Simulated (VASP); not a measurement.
# RbLuO2 (R-3m) in VASP: single point with PBEsol

Aim: the single point of RbLuO2 with PBEsol.

Program: VASP 6.6.1. These are calculated values, not measurements. Logs are shortened: lines on timing, memory, paths and dates and some standing lists are left out, and cuts for length are marked.

**1. The cell of the first run**

Symmetry: R-3m, No. 166, trigonal system. Conventional cell: a = 3.467 Å, b = 3.467 Å, c = 19.526 Å, α = 90.00°, β = 90.00°, γ = 120.00°. Within 3.9 Å of Rb (site symmetry -3m) lie 6 O at 2.94 Å and 6 Rb at 3.47 Å and 6 Lu at 3.82 Å. Within 3.0 Å of Lu (site symmetry -3m) lie 6 O at 2.28 Å. O (site symmetry 3m) has 3 Lu at 2.28 Å and 3 Rb at 2.94 Å and 3 O at 2.97 Å within 3.0 Å.

**2. Single point, PBEsol (16.93 Å³/atom)**

INCAR reads:

```
PREC = Accurate
ENCUT = 520
EDIFF = 1E-7
ISMEAR = -1
SIGMA = 0.03
LREAL = F
LASPH = T
NELM = 60
ALGO = Normal
ISIF = 2
LWAVE = F
LCHARG = T
GGA = PS
LELF = T
LVHAR = T
NBANDS = 31
```

KPOINTS reads:

```
regular mesh
0
Gamma
  10 10 10
```

POSCAR reads:

```
RbLuO2
1.0
    1.7333425988      1.0007458160      6.5085251178
   -1.7333425988      1.0007458160      6.5085251178
    0.0000000000     -2.0014916320      6.5085251178
Rb Lu O
1 1 2
Direct
    0.0000000000      0.0000000000      0.0000000000
    0.5000000000      0.5000000000      0.5000000000
    0.2230000000      0.2230000000      0.2230000000
    0.7770000000      0.7770000000      0.7770000000
```

Potentials or basis: VASP PAW PBE potentials, release 64 (Rb_sv, Lu, O).

Command:

```bash
cat potpaw_PBE.64/Rb_sv/POTCAR potpaw_PBE.64/Lu/POTCAR potpaw_PBE.64/O/POTCAR > POTCAR
mpirun -np 1 vasp_std > vasp.out
```

OUTCAR:

```text
PREC = Accurate
   ENCUT = 520
   EDIFF = 1E-7
   ISMEAR = -1
   LREAL = F
   LASPH = T
   NELM = 60
   ISIF = 2
   GGA = PS

 ion  position               nearest neighbor table
   1  0.000  0.000  0.000-   4 2.94   3 2.94   4 2.94   4 2.94   3 2.94   3 2.94   2 3.82   2 3.82
                             2 3.82   2 3.82   2 3.82   2 3.82
   2  0.500  0.500  0.500-   3 2.28   4 2.28   3 2.28   3 2.28   4 2.28   4 2.28   1 3.82   1 3.82
                             1 3.82   1 3.82   1 3.82   1 3.82
   3  0.223  0.223  0.223-   2 2.28   2 2.28   2 2.28   1 2.94   1 2.94   1 2.94
   4  0.777  0.777  0.777-   2 2.28   2 2.28   2 2.28   1 2.94   1 2.94   1 2.94

  LATTYP: Found a trigonal (rhomboedric) cell.
 ALAT       =     6.8093221368
 COS(alpha) =     0.8704041616

  Lattice vectors:

 A1 = (   1.7333425988,   1.0007458160,   6.5085251178)
 A2 = (  -1.7333425988,   1.0007458160,   6.5085251178)
 A3 = (   0.0000000000,  -2.0014916320,   6.5085251178)

Analysis of symmetry for initial positions (statically):
=====================================================================
 Subroutine PRICEL returns:
 Original cell was already a primitive cell.

 Routine SETGRP: Setting up the symmetry group for a
 trigonal (rhombohedral) supercell.

 Subroutine GETGRP returns: Found 12 space group operations
 (whereof 12 operations were pure point group operations)
 out of a pool of 12 trial point group operations.

The static configuration has the point symmetry D_3d.

Analysis of symmetry for dynamics (positions and initial velocities):
=====================================================================
 Subroutine PRICEL returns:
 Original cell was already a primitive cell.

 Routine SETGRP: Setting up the symmetry group for a
 trigonal (rhombohedral) supercell.

 Subroutine GETGRP returns: Found 12 space group operations
 (whereof 12 operations were pure point group operations)
 out of a pool of 12 trial point group operations.

The dynamic configuration has the point symmetry D_3d.

 Subroutine INISYM returns: Found 12 space group operations
 (whereof 12 operations are pure point group operations),
 and found     1 'primitive' translations

----------------------------------------------------------------------------------------

                                     Primitive cell

  volume of cell :      67.7395

  direct lattice vectors                    reciprocal lattice vectors
     1.733342599  1.000745816  6.508525118     0.288459997  0.166542457  0.051214880
    -1.733342599  1.000745816  6.508525118    -0.288459997  0.166542457  0.051214880
     0.000000000 -2.001491632  6.508525118     0.000000000 -0.333084913  0.051214880

  length of vectors
     6.809322137  6.809322137  6.809322137     0.336999293  0.336999293  0.336999293

  position of ions in fractional coordinates (direct lattice)
     0.000000000  0.000000000  0.000000000
     0.500000000  0.500000000  0.500000000
     0.223000000  0.223000000  0.223000000
     0.777000000  0.777000000  0.777000000

  ion indices of the primitive-cell ions
   primitive index   ion index
                 1           1
                 2           2
                 3           3
                 4           4

----------------------------------------------------------------------------------------

 KPOINTS: regular mesh

Automatic generation of k-mesh.
 Grid dimensions read from file:
 generate k-points for:   10   10   10

 Generating k-lattice:

  Cartesian coordinates                     Fractional coordinates (reciprocal lattice)
     0.028846000  0.016654246  0.005121488     0.100000000  0.000000000  0.000000000
    -0.028846000  0.016654246  0.005121488     0.000000000  0.100000000  0.000000000
     0.000000000 -0.033308491  0.005121488     0.000000000  0.000000000  0.100000000

  Length of vectors
     0.033699929  0.033699929  0.033699929

  Shift w.r.t. Gamma in fractional coordinates (k-lattice)
     0.000000000  0.000000000  0.000000000

 Subroutine IBZKPT returns following result:
 ===========================================

 Found    116 irreducible k-points:

 Following reciprocal coordinates:
            Coordinates               Weight
  0.000000  0.000000  0.000000      1.000000
  0.100000  0.000000 -0.000000      6.000000
  0.200000  0.000000 -0.000000      6.000000
  0.300000 -0.000000 -0.000000      6.000000
  0.400000  0.000000  0.000000      6.000000
  0.500000  0.000000 -0.000000      3.000000
[... 16 lines left out ...]
  0.300000  0.300000 -0.000000      6.000000
  0.400000  0.300000 -0.000000     12.000000
 [... further k-points ...]
   k-points           NKPTS =    116   k-points in BZ     NKDIM =    116   number of bands    NBANDS=     31
   number of dos      NEDOS =    301   number of ions     NIONS =      4
   total plane-waves  NPLWV = 157464
   dimension x,y,z NGX =    54 NGY =   54 NGZ =   54
   dimension x,y,z NGXF=   108 NGYF=  108 NGZF=  108
   ions per type =               1   1   2
   NGX,Y,Z   is equivalent  to a cutoff of  13.18, 13.18, 13.18 a.u.
   NGXF,Y,Z  is equivalent  to a cutoff of  26.37, 26.37, 26.37 a.u.
 SYSTEM =  unknown system
   PREC   = accura    normal or accurate (medium, high low for compatibility)
   ISTART =      0    job   : 0-new  1-cont  2-samecut
   ICHARG =      2    charge: 1-file 2-atom 10-const
   ISPIN  =      1    spin polarized calculation?
   LNONCOLLINEAR =      F non collinear calculations
   LSORBIT =      F    spin-orbit coupling
   LASPH  =      T    aspherical Exc in radial PAW
   ENCUT  =  520.0 eV  38.22 Ry    6.18 a.u.  12.66 12.66 12.66*2*pi/ulx,y,z
   NELM   =     60;   NELMIN=  2; NELMDL= -5     # of ELM steps
   EDIFF  = 0.1E-06   stopping-criterion for ELM
   LREAL  =      F    real-space projection
   EDIFFG = 0.1E-05   stopping-criterion for IOM
   NSW    =      0    number of steps for IOM
   IBRION =     -1    ionic relax: 0-MD 1-quasi-New 2-CG
   NFREE  =      0    steps in history (QN), initial steepest desc. (CG)
   ISIF   =      2    stress and relaxation
   ISYM   =      2    0-nonsym 1-usesym 2-fastsym
   POTIM  = 0.5000    time-step for ionic-motion
   TEBEG  =    0.0;   TEEND  =   0.0 temperature during run
   PSTRESS=    0.0 pullay stress
   NELECT =      46.0000    total number of electrons
   NUPDOWN=      -1.0000    fix difference up-down
   EMIN   =  10.00;   EMAX   =-10.00  energy-range for DOS
   EFERMI =   0.00;   METHOD = LEGACY
   ISMEAR =    -1;   SIGMA  =   0.03  broadening in eV -4-tet -1-fermi 0-gaus
   EFERMI_NEDOS =   21; number of points for ismear=-14 and -15
   IALGO  =     38    algorithm
   IMIX   =      4    mixing-type and parameters
     AMIX     =   0.40;   BMIX     =  1.00
     AMIX_MAG =   1.60;   BMIX_MAG =  1.00
  volume/ion in A,a.u.               =      16.93       114.28
  Fermi-wavevector in a.u.,A,eV,Ry     =   1.438954  2.719228 28.172050  2.070587
  Thomas-Fermi vector in A             =   2.557863
   LORBIT       =      0    0 simple, 1 ext, 2 COOP (PROOUT), +10 PAW based schemes
   GGA     = PS    functional components
   LHFCALC =     F    Hartree Fock is set to
   AEXX    =    0.0000 exact exchange contribution
   IVDW    =     0    specifies the selected vdW correction
   LEPSILON=     F    determine dielectric tensor
   LRPA    =     F    only Hartree local field effects (RPA)
 non-spin polarized calculation
  energy-cutoff  :      520.00
  volume of cell :       67.74
 maximum number of plane-waves:      1853
 NGX is ok and might be reduce to    54
   NGX = 25   NGY = 25   NGZ = 25

 number of electron      46.0000006 magnetization

 Free energy of the ion-electron system (eV)
  ---------------------------------------------------
  ext. energy  EPLUGINS =         0.00000000
  ---------------------------------------------------
  free energy    TOTEN  =       -27.29288000 eV

  energy without entropy =      -27.29288000  energy(sigma->0) =      -27.29288000

 E-fermi :   1.8747     XC(G=0): -10.5395

 val. band max:        1.1143805166   @ k =   0.0000   0.0000   0.0000
 cond. band min:       4.1482317201   @ k =   0.0000   0.0000   0.0000
 fundamental gap:      3.0338512035
 Fermi energy:         1.8746698285

 k-point     1 :       0.0000    0.0000    0.0000
  band No.  band energies     occupation
      1     -52.2076      2.00000
      2     -25.0125      2.00000
      3     -23.2499      2.00000
      4     -22.7199      2.00000
      5     -22.7199      2.00000
      6     -14.9843      2.00000
[... 23 lines left out ...]
     30       9.2471      0.00000
     31       9.2471      0.00000

 k-point     2 :       0.1000    0.0000   -0.0000
  band No.  band energies     occupation
      1     -52.2055      2.00000
      2     -24.9880      2.00000
      3     -23.2340      2.00000
      4     -22.7864      2.00000
      5     -22.7307      2.00000
      6     -14.8893      2.00000
[... 23 lines left out ...]
     30       9.5221      0.00000
     31       9.7428      0.00000

 k-point     3 :       0.2000    0.0000   -0.0000
  band No.  band energies     occupation
      1     -52.1998      2.00000
      2     -24.9228      2.00000
      3     -23.1930      2.00000
      4     -22.9526      2.00000
      5     -22.7588      2.00000
      6     -14.6579      2.00000
[... 23 lines left out ...]
     30       9.4847      0.00000
     31      10.3375      0.00000

 k-point     4 :       0.3000   -0.0000   -0.0000
  band No.  band energies     occupation
      1     -52.1928      2.00000
      2     -24.8402      2.00000
      3     -23.1779      2.00000
      4     -23.1092      2.00000
      5     -22.7934      2.00000
      6     -14.5120      2.00000
[... 635 lines left out ...]
     30       9.1511      0.00000
     31      11.4786      0.00000

 k-point    23 :       0.3000    0.3000   -0.0000
  band No.  band energies     occupation
      1     -52.1928      2.00000
      2     -24.8401      2.00000
      3     -23.1762      2.00000
      4     -23.1112      2.00000
      5     -22.7934      2.00000
      6     -14.5313      2.00000
[... 23 lines left out ...]
     30       9.6345      0.00000
     31      11.0386      0.00000

 k-point    24 :       0.4000    0.3000   -0.0000
  band No.  band energies     occupation
      1     -52.1889      2.00000
      2     -24.7924      2.00000
      3     -23.2347      2.00000
      4     -23.1012      2.00000
      5     -22.8423      2.00000
      6     -14.4786      2.00000
[... 23 lines left out ...]
     30       9.8198      0.00000
     31      11.2044      0.00000

 [... further k-points ...]

------------------------ aborting loop because EDIFF is reached ----------------------------------------

  FORCE on cell =-STRESS in cart. coord.  units (eV):
  Direction    XX          YY          ZZ          XY          YZ          ZX
  --------------------------------------------------------------------------------------
  -------------------------------------------------------------------------------------
  Total       -2.1177706     -2.1177706     -1.0957246     -0.0000000      0.0000000      0.0000000
  in kB      -50.0895882    -50.0895882    -25.9161202     -0.0000000      0.0000000      0.0000000
  external PRESSURE =     -42.0317655 kB  Pullay stress =       0.0000000 kB

 VOLUME and BASIS-vectors are now :
 -----------------------------------------------------------------------------
  energy-cutoff  :      520.00
  volume of cell :       67.74
      direct lattice vectors                 reciprocal lattice vectors
     1.733342599  1.000745816  6.508525118     0.288459997  0.166542457  0.051214880
    -1.733342599  1.000745816  6.508525118    -0.288459997  0.166542457  0.051214880
     0.000000000 -2.001491632  6.508525118     0.000000000 -0.333084913  0.051214880

 POSITION                                       TOTAL-FORCE (eV/Angst)
 -----------------------------------------------------------------------------------
      0.00000      0.00000      0.00000        -0.000000      0.000000      0.000000
      0.00000      0.00000      9.76279         0.000000      0.000000      0.000000
      0.00000      0.00000      4.35420        -0.000000     -0.000000      0.180482
      0.00000      0.00000     15.17137        -0.000000      0.000000     -0.180482
 -----------------------------------------------------------------------------------
    total drift:                               -0.000000     -0.000000      0.000000

  FREE ENERGIE OF THE ION-ELECTRON SYSTEM (eV)
  ---------------------------------------------------
  free  energy   TOTEN  =       -27.2928800013 eV

  energy  without entropy=      -27.2928800013  energy(sigma->0) =      -27.29288000
```

Wall time 9.6 min (1 thread of Intel Xeon 6975P-C (Granite Rapids), shared host); peak memory 0.58 GiB.

What came out:

```
Free energy            : -27.2929 eV
Pressure               : -4.2 GPa
Largest force          : 0.180 eV/Å
Band gap on the k mesh : 3.03 eV
```

Forces in eV/Å, atoms in the order of the input:
```
Rb   0.000  0.000  0.000
Lu   0.000  0.000  0.000
O    0.000  0.000  0.180
O    0.000  0.000 -0.180
```

Caveat: the cell stands under tension; the PAW data sets were made with another functional, which shifts forces and pressure a little; spin-orbit coupling is left out, which moves the levels of the heavy elements. A k mesh can miss the band edges.
